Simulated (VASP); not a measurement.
# Hf6InO16 (a cell with a defect) in VASP: further runs

Hf6InO16 (a cell with a defect) is run at these levels: PBE, PBE0; tasks: single point.

All numbers are computed with VASP 6.6.1; they aren't measurements. Logs are shortened: lines on timing, memory, paths and dates and some standing lists are left out, and cuts for length are marked.

## Step 1: The cell of the first run

The cell holds a defect, 23 atoms: a = 7.192 Å, b = 7.352 Å, c = 7.330 Å, α = 58.66°, β = 60.82°, γ = 60.52°.

## Step 2: Single point, PBE, collinear spin

File INCAR:

```
PREC = Accurate ; ENCUT = 520
EDIFF = 1E-6 ; ISMEAR = -1
SIGMA = 0.01 ; LREAL = False
LASPH = True ; NELM = 200
ALGO = Normal ; ISIF = 2
LWAVE = False ; LCHARG = False
ISPIN = 2 ; MAGMOM = 0 0 0 0 0 0 0 0.02 0 0.01 0 0.13 0.04 0.03 0.02 0.06 0.13 0.28 0.14 0.01 0.15 0.02 0.03
LORBIT = 11 ; NUPDOWN = 1.0
LMAXMIX = 4 ; GGA = PE
NELECT = 173.0 ; NBANDS = 106
GGA_COMPAT = False
```

File KPOINTS:

```
Automatic mesh
0
Gamma
  1 1 1
```

File POSCAR:

```
Hf6InO16
1.0
    0.0000000000      5.0697034800      5.1017273300
    5.2943205200      0.0000000000      5.1017273300
    5.2943205200      5.0697034800      0.0000000000
Hf In O
6 1 16
Direct
    0.2498742120      0.0336154585      0.0018616153
    0.7846578019      0.9994841977      0.4687742824
    0.2052362861      0.0659979274      0.4739174383
    0.7171911083      0.5293171013      0.0234348503
    0.2210387436      0.5063819435      0.4603460777
    0.8003514443      0.9667239826      0.9574290718
    0.5155803901      0.5531693974      0.6911568528
   -0.0196319746      0.2650843320      0.1275428223
    0.5227309702      0.8743868174      0.5262065113
    0.3482315001      0.3848419784      0.7182075967
    0.9257439057      0.9224420890      0.1797682849
    0.1370623133      0.3957168465      0.3256763872
    0.6205027186      0.9030561659      0.8264911793
    0.3703782850      0.6811751699      0.1146903210
    0.8491226520      0.1549874599      0.5987336238
    0.1466613483      0.8493762036      0.4113164528
    0.6743230977      0.3172424393      0.9304547817
    0.4214900803      0.0676499381      0.1434987817
    0.8910647971      0.6049181331      0.6685682330
    0.1817534606      0.1646376509      0.7143476660
    0.7242703140      0.6670670784      0.1952292225
    0.1151553141      0.7966795801      0.8107499225
    0.5588627824      0.2922505209      0.3494288008
```

Potentials or basis: VASP PAW PBE potentials, release 64 (Hf_pv, In_d, O).

Started as:

```
> cat potpaw_PBE.64/Hf_pv/POTCAR potpaw_PBE.64/In_d/POTCAR potpaw_PBE.64/O/POTCAR > POTCAR
> mpirun -np 1 vasp_gam > vasp.out
```

OUTCAR:

```text
PREC = Accurate
   ENCUT = 520
   EDIFF = 1E-6
   ISMEAR = -1
   LREAL = False
   LASPH = True
   NELM = 200
   ISIF = 2
   ISPIN = 2
   LORBIT = 11
   NUPDOWN = 1.0
   GGA = PE
   NELECT = 173.0

 ion  position               nearest neighbor table
   1  0.250  0.034  0.002-  20 2.01   8 2.04  14 2.10  18 2.12  13 2.26  11 2.37  16 2.45  10 2.50
                             2 3.43   3 3.44   4 3.57   5 3.60   6 3.61   6 3.68   5 3.69   4 3.77
   2  0.785  0.999  0.469-  23 2.01  11 2.10  15 2.12  13 2.15  16 2.18   9 2.26  19 2.37   8 2.50
                             3 3.31   1 3.43   5 3.44   6 3.52   4 3.54   4 3.72   6 3.82   7 3.84
   3  0.205  0.066  0.474-  12 1.98   9 2.11  15 2.12  16 2.13  20 2.14  18 2.14  22 2.25   5 3.24
                             7 3.27   6 3.30   2 3.31   1 3.44
   4  0.717  0.529  0.023-  21 2.01   8 2.05  14 2.08  19 2.16  17 2.19  23 2.24  13 2.26   7 3.29
                             6 3.31   5 3.45   2 3.54   1 3.57   2 3.72   1 3.77
   5  0.221  0.506  0.460-  12 1.98  10 2.08  19 2.10  14 2.13  23 2.16  16 2.17  20 2.28   3 3.24
                             2 3.44   4 3.45   7 3.51   1 3.60   1 3.69
   6  0.800  0.967  0.957-  22 2.02  11 2.04  21 2.11  15 2.18  17 2.20  13 2.26  18 2.30   3 3.30
                             4 3.31   2 3.52   1 3.61   7 3.61   1 3.68   2 3.82
   7  0.516  0.553  0.691-  10 2.00   9 2.03  17 2.06  22 2.52  19 2.82  15 2.89  21 2.99   3 3.27
                             4 3.29   5 3.51   6 3.61   2 3.84
   8  0.980  0.265  0.128-   1 2.04   4 2.05   2 2.50
   9  0.523  0.874  0.526-   7 2.03   3 2.11   2 2.26
  10  0.348  0.385  0.718-   7 2.00   5 2.08   1 2.50
  11  0.926  0.922  0.180-   6 2.04   2 2.10   1 2.37
  12  0.137  0.396  0.326-   5 1.98   3 1.98
  13  0.621  0.903  0.826-   2 2.15   6 2.26   4 2.26   1 2.26
  14  0.370  0.681  0.115-   4 2.08   1 2.10   5 2.13
  15  0.849  0.155  0.599-   3 2.12   2 2.12   6 2.18   7 2.89
  16  0.147  0.849  0.411-   3 2.13   5 2.17   2 2.18   1 2.45
  17  0.674  0.317  0.930-   7 2.06   4 2.19   6 2.20
  18  0.421  0.068  0.143-   1 2.12   3 2.14   6 2.30
  19  0.891  0.605  0.669-   5 2.10   4 2.16   2 2.37   7 2.82
  20  0.182  0.165  0.714-   1 2.01   3 2.14   5 2.28
  21  0.724  0.667  0.195-   4 2.01   6 2.11   7 2.99
  22  0.115  0.797  0.811-   6 2.02   3 2.25   7 2.52
  23  0.559  0.292  0.349-   2 2.01   5 2.16   4 2.24

  LATTYP: Found a face centered orthorhombic cell.
 ALAT       =    10.1394069600
 B/A-ratio  =     1.0063167107
 C/A-ratio  =     1.0443057549

  Lattice vectors:

 A1 = (  -5.2943205200,   0.0000000000,  -5.1017273300)
 A2 = (  -5.2943205200,   5.0697034800,   0.0000000000)
 A3 = (   0.0000000000,   5.0697034800,  -5.1017273300)

Analysis of symmetry for initial positions (statically):
=====================================================================
 Subroutine PRICEL returns:
 Original cell was already a primitive cell.

 Routine SETGRP: Setting up the symmetry group for a
 face centered orthorhombic supercell.

 Subroutine GETGRP returns: Found  1 space group operations
 (whereof  1 operations were pure point group operations)
 out of a pool of  8 trial point group operations.

The static configuration has the point symmetry C_1 .

Analysis of symmetry for dynamics (positions and initial velocities):
=====================================================================
 Subroutine PRICEL returns:
 Original cell was already a primitive cell.

 Routine SETGRP: Setting up the symmetry group for a
 face centered orthorhombic supercell.

 Subroutine GETGRP returns: Found  1 space group operations
 (whereof  1 operations were pure point group operations)
 out of a pool of  8 trial point group operations.

The dynamic configuration has the point symmetry C_1 .

Analysis of structural, dynamic, and magnetic symmetry:
=====================================================================
 Subroutine PRICEL returns:
 Original cell was already a primitive cell.

 Routine SETGRP: Setting up the symmetry group for a
 face centered orthorhombic supercell.

 Subroutine GETGRP returns: Found  1 space group operations
 (whereof  1 operations were pure point group operations)
 out of a pool of  8 trial point group operations.

The overall configuration has the point symmetry C_1 .

 Subroutine INISYM returns: Found  1 space group operations
 (whereof  1 operations are pure point group operations),
 and found     1 'primitive' translations

[... 100 lines left out ...]
   NGX,Y,Z   is equivalent  to a cutoff of  12.48, 12.66, 12.70 a.u.
   NGXF,Y,Z  is equivalent  to a cutoff of  24.96, 25.32, 25.40 a.u.
 SYSTEM =  unknown system
   PREC   = accura    normal or accurate (medium, high low for compatibility)
   ISTART =      0    job   : 0-new  1-cont  2-samecut
   ICHARG =      2    charge: 1-file 2-atom 10-const
   ISPIN  =      2    spin polarized calculation?
   LNONCOLLINEAR =      F non collinear calculations
   LSORBIT =      F    spin-orbit coupling
   LASPH  =      T    aspherical Exc in radial PAW
   ENCUT  =  520.0 eV  38.22 Ry    6.18 a.u.  13.37 13.67 13.63*2*pi/ulx,y,z
   NELM   =    200;   NELMIN=  2; NELMDL= -5     # of ELM steps
   EDIFF  = 0.1E-05   stopping-criterion for ELM
   LREAL  =      F    real-space projection
   EDIFFG = 0.1E-04   stopping-criterion for IOM
   NSW    =      0    number of steps for IOM
   IBRION =     -1    ionic relax: 0-MD 1-quasi-New 2-CG
   NFREE  =      0    steps in history (QN), initial steepest desc. (CG)
   ISIF   =      2    stress and relaxation
   ISYM   =      2    0-nonsym 1-usesym 2-fastsym
   POTIM  = 0.5000    time-step for ionic-motion
   TEBEG  =    0.0;   TEEND  =   0.0 temperature during run
   PSTRESS=    0.0 pullay stress
   NELECT =     173.0000    total number of electrons
   NUPDOWN=       1.0000    fix difference up-down
   EMIN   =  10.00;   EMAX   =-10.00  energy-range for DOS
   EFERMI =   0.00;   METHOD = LEGACY
   ISMEAR =    -1;   SIGMA  =   0.01  broadening in eV -4-tet -1-fermi 0-gaus
   EFERMI_NEDOS =   21; number of points for ismear=-14 and -15
   IALGO  =     38    algorithm
   IMIX   =      4    mixing-type and parameters
     AMIX     =   0.40;   BMIX     =  1.00
     AMIX_MAG =   1.60;   BMIX_MAG =  1.00
  volume/ion in A,a.u.               =      11.91        80.35
  Fermi-wavevector in a.u.,A,eV,Ry     =   1.404678  2.654457 26.845941  1.973121
  Thomas-Fermi vector in A             =   2.527216
   LORBIT       =     11    0 simple, 1 ext, 2 COOP (PROOUT), +10 PAW based schemes
   GGA     = PE    functional components
   LHFCALC =     F    Hartree Fock is set to
   AEXX    =    0.0000 exact exchange contribution
   IVDW    =     0    specifies the selected vdW correction
   LEPSILON=     F    determine dielectric tensor
   LRPA    =     F    only Hartree local field effects (RPA)
 spin polarized calculation
  energy-cutoff  :      520.00
  volume of cell :      273.87
 maximum number of plane-waves:      3694
 NGX is ok and might be reduce to    54
   NGX = 27   NGY = 27   NGZ = 27

 number of electron     172.9999999 magnetization       1.0000003

 Free energy of the ion-electron system (eV)
  ---------------------------------------------------
  ext. energy  EPLUGINS =         0.00000000
  ---------------------------------------------------
  free energy    TOTEN  =      -189.54187710 eV

  energy without entropy =     -189.54187587  energy(sigma->0) =     -189.54187648

 E-fermi :   3.2225     XC(G=0): -11.2950

 val. band max:        3.0997792044   @ k =   0.0000   0.0000   0.0000
 cond. band min:       3.3452675497   @ k =   0.0000   0.0000   0.0000
 fundamental gap:      0.2454883453
 Fermi energy:         3.3072715475

 spin component 1

 k-point     1 :       0.0000    0.0000    0.0000
  band No.  band energies     occupation
      1     -26.9081      1.00000
      2     -26.8785      1.00000
      3     -26.7927      1.00000
      4     -26.7674      1.00000
      5     -26.7340      1.00000
      6     -26.6249      1.00000
[... 90 lines left out ...]
     97       8.8449      0.00000
     98       9.0054      0.00000
 Fermi energy:         3.2225234047

 spin component 2

 k-point     1 :       0.0000    0.0000    0.0000
  band No.  band energies     occupation
      1     -26.9066      1.00000
      2     -26.8795      1.00000
      3     -26.7920      1.00000
      4     -26.7687      1.00000
      5     -26.7366      1.00000
      6     -26.6279      1.00000
[... 90 lines left out ...]
     97       8.8607      0.00000
     98       9.0201      0.00000
 [bands above 98 left out]

------------------------ aborting loop because EDIFF is reached ----------------------------------------

  FORCE on cell =-STRESS in cart. coord.  units (eV):
  Direction    XX          YY          ZZ          XY          YZ          ZX
  --------------------------------------------------------------------------------------
  -------------------------------------------------------------------------------------
  Total       34.7797307     32.9059930     33.2839416      3.6082553      5.5889526      6.7620998
  in kB      203.4683058    192.5065695    194.7176439     21.1090076     32.6964787     39.5596215
  external PRESSURE =     196.8975064 kB  Pullay stress =       0.0000000 kB

 VOLUME and BASIS-vectors are now :
 -----------------------------------------------------------------------------
  energy-cutoff  :      520.00
  volume of cell :      273.87
      direct lattice vectors                 reciprocal lattice vectors
     0.000000000  5.069703480  5.101727330    -0.094440825  0.098625097  0.098006022
     5.294320520  0.000000000  5.101727330     0.094440825 -0.098625097  0.098006022
     5.294320520  5.069703480  0.000000000     0.094440825  0.098625097 -0.098006022

 POSITION                                       TOTAL-FORCE (eV/Angst)
 -----------------------------------------------------------------------------------
      0.18783      1.27623      1.44629         0.012058     -0.000101     -0.002552
      7.77343      6.35453      9.10221         0.009187      0.004391      0.052462
      2.85848      3.44311      1.38376         0.063351     -0.027059     -0.025740
      2.92645      3.75475      6.35934         0.047387      0.027314     -0.046435
      5.11817      3.45442      3.71110        -0.051694      0.011605     -0.015828
     10.18708      8.91143      9.01514        -0.026219     -0.005725     -0.017795
[... 15 lines left out ...]
      8.51025      4.69407      4.65193         0.076563     -0.089370      0.029906
      3.39726      4.60477      4.34215         0.012829      0.020886      0.016218
 -----------------------------------------------------------------------------------
    total drift:                                0.000118     -0.000677      0.000490

  FREE ENERGIE OF THE ION-ELECTRON SYSTEM (eV)
  ---------------------------------------------------
  free  energy   TOTEN  =      -189.5418771049 eV

  energy  without entropy=     -189.5418758651  energy(sigma->0) =     -189.54187648

 total charge

# of ion       s       p       d       tot
------------------------------------------
    1        0.318   6.618   1.593   8.529
    2        0.315   6.639   1.569   8.523
    3        0.334   6.689   1.674   8.698
    4        0.333   6.674   1.633   8.640
    5        0.335   6.679   1.654   8.668
    6        0.322   6.634   1.600   8.555
[... 15 lines left out ...]
   22        1.564   3.493   0.000   5.056
   23        1.562   3.561   0.000   5.123
--------------------------------------------------
tot         27.760  97.068  19.758 144.586

 magnetization (x)

# of ion       s       p       d       tot
------------------------------------------
    1       -0.001   0.001   0.000   0.000
    2       -0.001  -0.001  -0.001  -0.003
    3       -0.001  -0.001  -0.011  -0.013
    4       -0.001  -0.002  -0.011  -0.014
    5       -0.001  -0.002  -0.008  -0.011
    6       -0.001  -0.003  -0.008  -0.012
[... 15 lines left out ...]
   22        0.000   0.014   0.000   0.014
   23        0.000   0.024   0.000   0.024
--------------------------------------------------
tot          0.008   0.882  -0.038   0.851
```

It took 4.2 min on 1 thread of Intel Xeon 8259CL, shared host; peak memory 0.53 GiB.

Results:

| Property | Result |
| --- | --- |
| Free energy | -189.5419 eV |
| Largest force | 0.184 eV/Å |
| Net moment | 1.00 μB per cell |
| Site moments | Hf +0.00, -0.00, -0.01 (each value once); In -0.00; O +0.02, +0.00, +0.01, +0.11, +0.03, +0.05, +0.23, +0.12, +0.13 (each value once) μB |
| Valence electrons inside the program's atomic spheres | Hf 8.53, 8.52, 8.70, 8.64, 8.67, 8.55; In 11.48; O 5.11, 5.09, 5.07, 5.10, 5.12, 5.13, 5.06, 5.05 (each value once) |

Forces in eV/Å, atoms in the order of the input:
```
Hf   0.012  0.000 -0.003
Hf   0.009  0.004  0.052
Hf   0.063 -0.027 -0.026
Hf   0.047  0.027 -0.046
Hf  -0.052  0.012 -0.016
Hf  -0.026 -0.006 -0.018
In   0.013 -0.048  0.044
O   -0.069 -0.056 -0.032
O    0.060 -0.077  0.069
O   -0.083 -0.133 -0.096
O    0.048 -0.047  0.003
O    0.036  0.155 -0.027
O   -0.013  0.022  0.012
O    0.058  0.070  0.041
O   -0.110  0.102 -0.047
O    0.031 -0.014 -0.009
O    0.015  0.141  0.007
O   -0.011 -0.019 -0.054
O    0.002  0.037  0.046
O   -0.033  0.035  0.009
O   -0.087 -0.110  0.046
O    0.077 -0.089  0.030
O    0.013  0.021  0.016
```

Caveat: the k points lie up to 1.06 Å⁻¹ apart, too coarse for converged energies, forces and pressures; the cell carries a net charge on a neutralising background, which shifts energy and pressure; the cell is charged against a uniform background, so pressure and absolute levels hang on convention; spin-orbit coupling is left out, which moves the levels of the heavy elements; the total moment is fixed, so each spin has its own Fermi level and the state may be an excited one.

## Step 3: Single point, PBE, collinear spin

File INCAR:

```
PREC = Accurate
ENCUT = 520
EDIFF = 1E-6
ISMEAR = -1
SIGMA = 0.01
LREAL = False
LASPH = True
NELM = 200
ALGO = Normal
ISIF = 2
LWAVE = False
LCHARG = False
ISPIN = 2
MAGMOM = 0 0 0 0 0 0 0 0.02 0 0.01 0 0.13 0.04 0.03 0.02 0.06 0.13 0.28 0.14 0.01 0.15 0.02 0.03
LORBIT = 11
NUPDOWN = 1.0
LMAXMIX = 4
GGA = PE
NBANDS = 106
NELECT = 173.0
GGA_COMPAT = False
```

File KPOINTS:

```
regular mesh
0
Gamma
  1 1 1
```

File POSCAR:

```
Hf6InO16
1.0
    0.0000000000      5.0697034800      5.1017273300
    5.2943205200      0.0000000000      5.1017273300
    5.2943205200      5.0697034800      0.0000000000
Hf In O
6 1 16
Direct
    0.2493711968      0.0263983434      0.0133993982
    0.7828840005      0.9971192048      0.4694393405
    0.2175185363      0.0622710149      0.4712187860
    0.7166420555      0.5297652079      0.0153457254
    0.2215961344      0.5139723814      0.4530652168
    0.7752524857      0.9835435886      0.9665750265
    0.6358757307      0.5215806793      0.5908995678
   -0.0191739265      0.2698801907      0.1137520417
    0.5312306263      0.8691031309      0.5193026092
    0.3556655045      0.4233702500      0.6944568588
    0.9271140861      0.9186752694      0.1778101017
    0.1348300561      0.3915889048      0.3336845246
    0.6254227705      0.9028062969      0.8243902272
    0.3714224081      0.6819086800      0.1172233302
    0.8431445944      0.1685584360      0.5936891432
    0.1369989293      0.8603664081      0.4106875401
    0.6768907605      0.3215136368      0.9207012943
    0.4195841861      0.0652804176      0.1400515029
    0.8915260481      0.6066038020      0.6580478138
    0.1998797042      0.1566811001      0.7149852417
    0.7265347146      0.6557539778      0.2035545931
    0.1047165145      0.8157297768      0.8063314429
    0.5603030301      0.2926280888      0.3488886057
```

Potentials or basis: VASP PAW PBE potentials, release 64 (Hf_pv, In_d, O).

Started as:

```
> cat potpaw_PBE.64/Hf_pv/POTCAR potpaw_PBE.64/In_d/POTCAR potpaw_PBE.64/O/POTCAR > POTCAR
> mpirun -np 1 vasp_gam > vasp.out
```

It took 4.8 min on 1 thread of Intel Xeon 8259CL, shared host; peak memory 0.53 GiB.

Results (log left out):

```yaml
Free_energy: -190.5825 eV
Largest_force: 1.191 eV/Å
Net_moment: 1.00 μB per cell
Site_moments: Hf -0.01, -0.00 (each value once); In -0.00; O +0.00, +0.22, +0.02, +0.01, +0.04, +0.14, +0.37 (each value once) μB
Valence_electrons_inside_the_program's_atomic_spheres: Hf 8.64, 8.54, 8.68, 8.59, 8.71, 8.53; In 11.36; O 5.12, 5.09, 5.00, 5.11, 5.13, 5.16, 5.14, 5.10, 5.06, 4.98 (each value once)
```

Forces on the atoms (eV/Å):
```
Hf   0.110  0.142 -0.135
Hf   0.024  0.001 -0.049
Hf   0.027  0.051  0.002
Hf   0.018 -0.043 -0.119
Hf  -0.004 -0.059  0.002
Hf   0.259 -0.126 -0.128
In  -0.992  0.169  0.636
O   -0.089 -0.145 -0.043
O    0.037 -0.063  0.045
O    0.100 -0.259  0.210
O    0.058 -0.045 -0.065
O    0.103  0.218 -0.105
O    0.013  0.069  0.004
O    0.120  0.113  0.007
O   -0.025  0.022 -0.061
O    0.138 -0.100 -0.054
O    0.013  0.082 -0.003
O   -0.037 -0.035 -0.135
O   -0.007 -0.010  0.022
O   -0.040  0.185  0.012
O   -0.090 -0.046 -0.063
O    0.219 -0.177  0.051
O    0.045  0.055 -0.032
```

Caveat: the k points lie up to 1.06 Å⁻¹ apart, too coarse for converged energies, forces and pressures; the cell carries a net charge on a neutralising background, which shifts energy and pressure; the cell is charged against a uniform background, so pressure and absolute levels hang on convention; spin-orbit coupling is left out, which moves the levels of the heavy elements; the total moment is fixed, so each spin has its own Fermi level and the state may be an excited one.

(Part 1 of 2 ends here.)
